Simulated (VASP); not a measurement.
# Cd16Te15 (a cell with a defect) in VASP: notebook

Runs on Cd16Te15 (a cell with a defect). Level: PBE. Tasks: single point.

Program: VASP 6.6.1. These are calculated values, not measurements. Logs are shortened: lines on timing, memory, paths and dates and some standing lists are left out, and cuts for length are marked.

### Step 1. The cell of the first run

The cell holds a defect, 31 atoms: a = 11.356 Å, b = 11.356 Å, c = 11.356 Å, α = 109.47°, β = 109.47°, γ = 109.47°.

### Step 2. Single point, PBE

File INCAR:

```
SYSTEM = Cd16Te15
PREC = Accurate ; ENCUT = 400
EDIFF = 1E-6 ; ISMEAR = -1
SIGMA = 0.01 ; LREAL = Auto
LASPH = .True. ; NELM = 120
ALGO = Normal ; ISIF = 2
LWAVE = .False. ; LCHARG = .False.
GGA = PE ; NBANDS = 162
NELECT = 280.0 ; GGA_COMPAT = .False.
```

File KPOINTS:

```
Automatic mesh
0
Gamma
  1 1 1
  0.25 0.25 0.25
```

File POSCAR:

```
Cd16Te15
1.0
   -6.5562488700      6.5562488700     -6.5562488700
    6.5562488700      6.5562488700      6.5562488700
    6.5562488700     -6.5562488700     -6.5562488700
Cd Te
16 15
Direct
   -0.0004560403      0.0045393431      0.0040876489
    0.0060197561      0.2519770636      0.7553574165
    0.0535645126      0.5005467977      0.5001136055
    0.0060056211      0.7557573526      0.2515049343
    0.2545905150      0.0042751991      0.7487288361
    0.2471841746      0.2455922403      0.5003149717
    0.2471619765      0.5006906747      0.2451104650
    0.2546813002      0.7493403298      0.0039404240
    0.4956440394     -0.0031642850      0.5001861538
    0.4481270154      0.1978355124      0.1974517068
    0.4955866164      0.5005452844     -0.0035726352
    0.5023878790      0.7558447160      0.7554298494
    0.7508983971     -0.0032446742      0.2450782168
    0.7508076064      0.2455142198     -0.0036130084
    0.7509448269      0.5006595520      0.8030335088
    0.7509367153      0.8035493984      0.5002420370
    0.0070100479      0.0029740894      0.7563574940
   -0.0028975971      0.2445080466      0.5002041305
   -0.0029055882      0.5006187125      0.2440692411
    0.0069981827      0.7567979178      0.0025028942
    0.2508087539      0.0006359856      0.5001498417
    0.2486542387      0.2544874911      0.2540751914
    0.2508017294      0.5006778552      0.0002099715
    0.2532117297      0.7566399230      0.7562066516
    0.5046782697     -0.0016974244      0.2539943011
    0.5045369699      0.2543145341     -0.0021832025
    0.4948696722      0.5006959337      0.7465503674
    0.4948387869      0.7469194894      0.5002524050
    0.7509164414      0.0007377552      0.0003012275
    0.7508520089      0.2445247495      0.7464018882
    0.7508330560      0.7467456250      0.2440792206
```

Potentials or basis: VASP PAW PBE potentials, release 64 (Cd, Te).

The run is started by

```console
cat potpaw_PBE.64/Cd/POTCAR potpaw_PBE.64/Te/POTCAR > POTCAR
mpirun -np 1 vasp_std > vasp.out
```

OUTCAR:

```text
SYSTEM = Cd16Te15
   PREC = Accurate
   ENCUT = 400
   EDIFF = 1E-6
   ISMEAR = -1
   LREAL = Auto
   LASPH = .True.
   NELM = 120
   ISIF = 2
   GGA = PE
   NELECT = 280.0

 ion  position               nearest neighbor table
   1  1.000  0.005  0.004-  29 2.79  22 2.84  17 2.84  20 2.84
   2  0.006  0.252  0.755-  23 2.80  17 2.84  18 2.84  30 2.84
   3  0.054  0.501  0.500-  19 2.76  18 2.76  24 2.76
   4  0.006  0.756  0.252-  21 2.80  20 2.84  19 2.84  31 2.84
   5  0.255  0.004  0.749-  21 2.79  26 2.84  24 2.84  17 2.84
   6  0.247  0.246  0.500-  21 2.80  18 2.84  27 2.84  22 2.84
   7  0.247  0.501  0.245-  23 2.80  19 2.84  28 2.84  22 2.84
   8  0.255  0.749  0.004-  23 2.80  25 2.84  24 2.84  20 2.84
   9  0.496  0.997  0.500-  21 2.79  28 2.84  25 2.84  30 2.84
  10  0.448  0.198  0.197-  25 2.76  26 2.76  22 2.76
  11  0.496  0.501  0.996-  23 2.79  27 2.84  26 2.84  31 2.84
  12  0.502  0.756  0.755-  29 2.79  24 2.84  27 2.84  28 2.84
  13  0.751  0.997  0.245-  29 2.80  31 2.84  18 2.84  25 2.84
  14  0.751  0.246  0.996-  29 2.80  30 2.84  26 2.84  19 2.84
  15  0.751  0.501  0.803-  30 2.76  20 2.76  27 2.76
  16  0.751  0.804  0.500-  17 2.76  31 2.76  28 2.76
  17  0.007  0.003  0.756-  16 2.76   2 2.84   5 2.84   1 2.84
  18  0.997  0.245  0.500-   3 2.76   6 2.84   2 2.84  13 2.84
  19  0.997  0.501  0.244-   3 2.76   7 2.84  14 2.84   4 2.84
  20  0.007  0.757  0.003-  15 2.76   4 2.84   8 2.84   1 2.84
  21  0.251  0.001  0.500-   9 2.79   5 2.79   6 2.80   4 2.80
  22  0.249  0.254  0.254-  10 2.76   1 2.84   7 2.84   6 2.84
  23  0.251  0.501  0.000-  11 2.79   7 2.80   2 2.80   8 2.80
  24  0.253  0.757  0.756-   3 2.76  12 2.84   5 2.84   8 2.84
  25  0.505  0.998  0.254-  10 2.76   8 2.84   9 2.84  13 2.84
  26  0.505  0.254  0.998-  10 2.76   5 2.84  14 2.84  11 2.84
  27  0.495  0.501  0.747-  15 2.76  11 2.84   6 2.84  12 2.84
  28  0.495  0.747  0.500-  16 2.76   9 2.84   7 2.84  12 2.84
  29  0.751  0.001  0.000-  12 2.79   1 2.79  13 2.80  14 2.80
  30  0.751  0.245  0.746-  15 2.76  14 2.84   2 2.84   9 2.84
  31  0.751  0.747  0.244-  16 2.76  13 2.84   4 2.84  11 2.84

  LATTYP: Found a body centered cubic cell.
 ALAT       =    13.1124977400

  Lattice vectors:

 A1 = (  -6.5562488700,   6.5562488700,  -6.5562488700)
 A2 = (   6.5562488700,   6.5562488700,   6.5562488700)
 A3 = (   6.5562488700,  -6.5562488700,  -6.5562488700)

Analysis of symmetry for initial positions (statically):
=====================================================================
 Subroutine PRICEL returns:
 Original cell was already a primitive cell.

 Routine SETGRP: Setting up the symmetry group for a
 body centered cubic supercell.

[... 160 lines left out ...]
   POTIM  = 0.5000    time-step for ionic-motion
   TEBEG  =    0.0;   TEEND  =   0.0 temperature during run
   PSTRESS=    0.0 pullay stress
   NELECT =     280.0000    total number of electrons
   NUPDOWN=      -1.0000    fix difference up-down
   EMIN   =  10.00;   EMAX   =-10.00  energy-range for DOS
   EFERMI =   0.00;   METHOD = LEGACY
   ISMEAR =    -1;   SIGMA  =   0.01  broadening in eV -4-tet -1-fermi 0-gaus
   EFERMI_NEDOS =   21; number of points for ismear=-14 and -15
   IALGO  =     38    algorithm
   IMIX   =      4    mixing-type and parameters
     AMIX     =   0.40;   BMIX     =  1.00
     AMIX_MAG =   1.60;   BMIX_MAG =  1.00
  volume/ion in A,a.u.               =      36.36       245.39
  Fermi-wavevector in a.u.,A,eV,Ry     =   1.029087  1.944692 14.408842  1.059020
  Thomas-Fermi vector in A             =   2.163117
   LORBIT       =      0    0 simple, 1 ext, 2 COOP (PROOUT), +10 PAW based schemes
   GGA     = PE    functional components
   LHFCALC =     F    Hartree Fock is set to
   AEXX    =    0.0000 exact exchange contribution
   IVDW    =     0    specifies the selected vdW correction
   LEPSILON=     F    determine dielectric tensor
   LRPA    =     F    only Hartree local field effects (RPA)
 non-spin polarized calculation
  energy-cutoff  :      400.00
  volume of cell :     1127.27
 maximum number of plane-waves:     20544
 NGX is ok and might be reduce to    80
   NGX = 37   NGY = 37   NGZ = 37

 number of electron     280.0000005 magnetization

 Free energy of the ion-electron system (eV)
  ---------------------------------------------------
  ext. energy  EPLUGINS =         0.00000000
  ---------------------------------------------------
  free energy    TOTEN  =       -75.82145164 eV

  energy without entropy =      -75.82145164  energy(sigma->0) =      -75.82145164

 E-fermi :   1.6838     XC(G=0):  -8.1402

 val. band max:        1.3891044765   @ k =   0.2500   0.2500   0.2500
 cond. band min:       3.5458043101   @ k =   0.2500   0.2500   0.2500
 fundamental gap:      2.1566998335
 Fermi energy:         1.6837910720

 k-point     1 :       0.2500    0.2500    0.2500
  band No.  band energies     occupation
      1      -9.0966      2.00000
      2      -9.0965      2.00000
      3      -9.0964      2.00000
      4      -9.0459      2.00000
      5      -8.8606      2.00000
      6      -8.8605      2.00000
[... 144 lines left out ...]
    151       4.7254      0.00000
    152       4.7418      0.00000
 [bands above 152 left out]

------------------------ aborting loop because EDIFF is reached ----------------------------------------

  FORCE on cell =-STRESS in cart. coord.  units (eV):
  Direction    XX          YY          ZZ          XY          YZ          ZX
  --------------------------------------------------------------------------------------
  -------------------------------------------------------------------------------------
  Total       -2.2112570     -2.2450041     -2.2228683     -0.0014850      0.0075721     -0.0024972
  in kB       -3.1428490     -3.1908137     -3.1593521     -0.0021106      0.0107622     -0.0035492
  external PRESSURE =      -3.1643383 kB  Pullay stress =       0.0000000 kB

 VOLUME and BASIS-vectors are now :
 -----------------------------------------------------------------------------
  energy-cutoff  :      400.00
  volume of cell :     1127.27
      direct lattice vectors                 reciprocal lattice vectors
    -6.556248870  6.556248870 -6.556248870     0.000000000  0.076263121 -0.076263121
     6.556248870  6.556248870  6.556248870     0.076263121  0.076263121  0.000000000
     6.556248870 -6.556248870 -6.556248870     0.076263121  0.000000000 -0.076263121

 POSITION                                       TOTAL-FORCE (eV/Angst)
 -----------------------------------------------------------------------------------
     -6.49670      6.55622     -6.55030         0.000496      0.000277     -0.001023
      6.56487     -3.26082     -3.33975         0.000293      0.001070     -0.000827
      6.20940      0.35402     -0.34834         0.003045     -0.001487      0.002249
      6.56449      3.34538      3.26663         0.000290      0.001890     -0.000474
      3.26772     -3.21166     -6.54998         0.000199      0.001859      0.000212
      3.26975     -0.04942     -3.29063        -0.000097     -0.000146      0.000247
[... 23 lines left out ...]
      1.57399      1.63234     -8.21320        -0.010095     -0.002594     -0.001997
      1.57345      8.21825     -1.62704        -0.007062      0.002192      0.002407
 -----------------------------------------------------------------------------------
    total drift:                                0.003112     -0.014829      0.001288

  FREE ENERGIE OF THE ION-ELECTRON SYSTEM (eV)
  ---------------------------------------------------
  free  energy   TOTEN  =       -75.8214516442 eV

  energy  without entropy=      -75.8214516442  energy(sigma->0) =      -75.82145164
```

stdout:

```text
POSCAR found type information on POSCAR CdTe
 POSCAR found :  2 types and      31 ions
 scaLAPACK will be used
 LDA part: xc-table for (Slater+PW92), standard interpolation
 POSCAR, INCAR and KPOINTS ok, starting setup
 FFT: planning ... GRIDC
 FFT: planning ... GRID_SOFT
 FFT: planning ... GRID
 WAVECAR not read
 entering main loop
 the old and the new charge density differ
 old charge density:   282.00000 new  280.00000
    0.208E+01
```

It took 11 min on 1 thread of Intel Xeon 8259CL, shared host; peak memory 0.96 GiB.

What came out:

```
Free energy   : -75.8215 eV
Largest force : 0.012 eV/Å
```

Forces on the atoms (eV/Å):
```
Cd   0.000  0.000 -0.001
Cd   0.000  0.001 -0.001
Cd   0.003 -0.001  0.002
Cd   0.000  0.002  0.000
Cd   0.000  0.002  0.000
Cd   0.000  0.000  0.000
Cd   0.000  0.000  0.001
Cd   0.001  0.000 -0.001
Cd  -0.001  0.000 -0.001
Cd   0.004  0.003 -0.003
Cd  -0.001  0.001  0.001
Cd   0.000  0.000  0.001
Cd  -0.001  0.001  0.000
Cd  -0.001  0.000  0.000
Cd  -0.003  0.003  0.003
Cd  -0.004 -0.002 -0.004
Te   0.001  0.002 -0.006
Te  -0.002 -0.011 -0.004
Te  -0.001  0.003  0.009
Te  -0.001  0.007 -0.001
Te   0.000 -0.002 -0.001
Te   0.010 -0.002  0.002
Te  -0.001 -0.001  0.000
Te   0.010  0.004  0.001
Te  -0.003 -0.002 -0.010
Te  -0.001  0.009  0.000
Te   0.003 -0.002  0.010
Te   0.003 -0.012  0.002
Te   0.000 -0.002  0.001
Te  -0.010 -0.003 -0.002
Te  -0.007  0.002  0.002
```

Levels at points of the mesh, in eV from the Fermi level:
| k point | band 137 | band 138 | band 139 | band 140 | band 141 | band 142 | band 143 | band 144 |
| --- | --- | --- | --- | --- | --- | --- | --- | --- |
| (0.25, 0.25, 0.25) | -0.33 | -0.29 | -0.29 | -0.29 | 1.86 | 1.97 | 1.97 | 1.98 |

Caveat: the k points lie up to 0.68 Å⁻¹ apart; the cell carries a net charge on a neutralising background, which shifts energy and pressure; the cell is charged against a uniform background, so pressure and absolute levels hang on convention; spin-orbit coupling is left out, which moves the levels of the heavy elements.

[end of part 1 of 2]
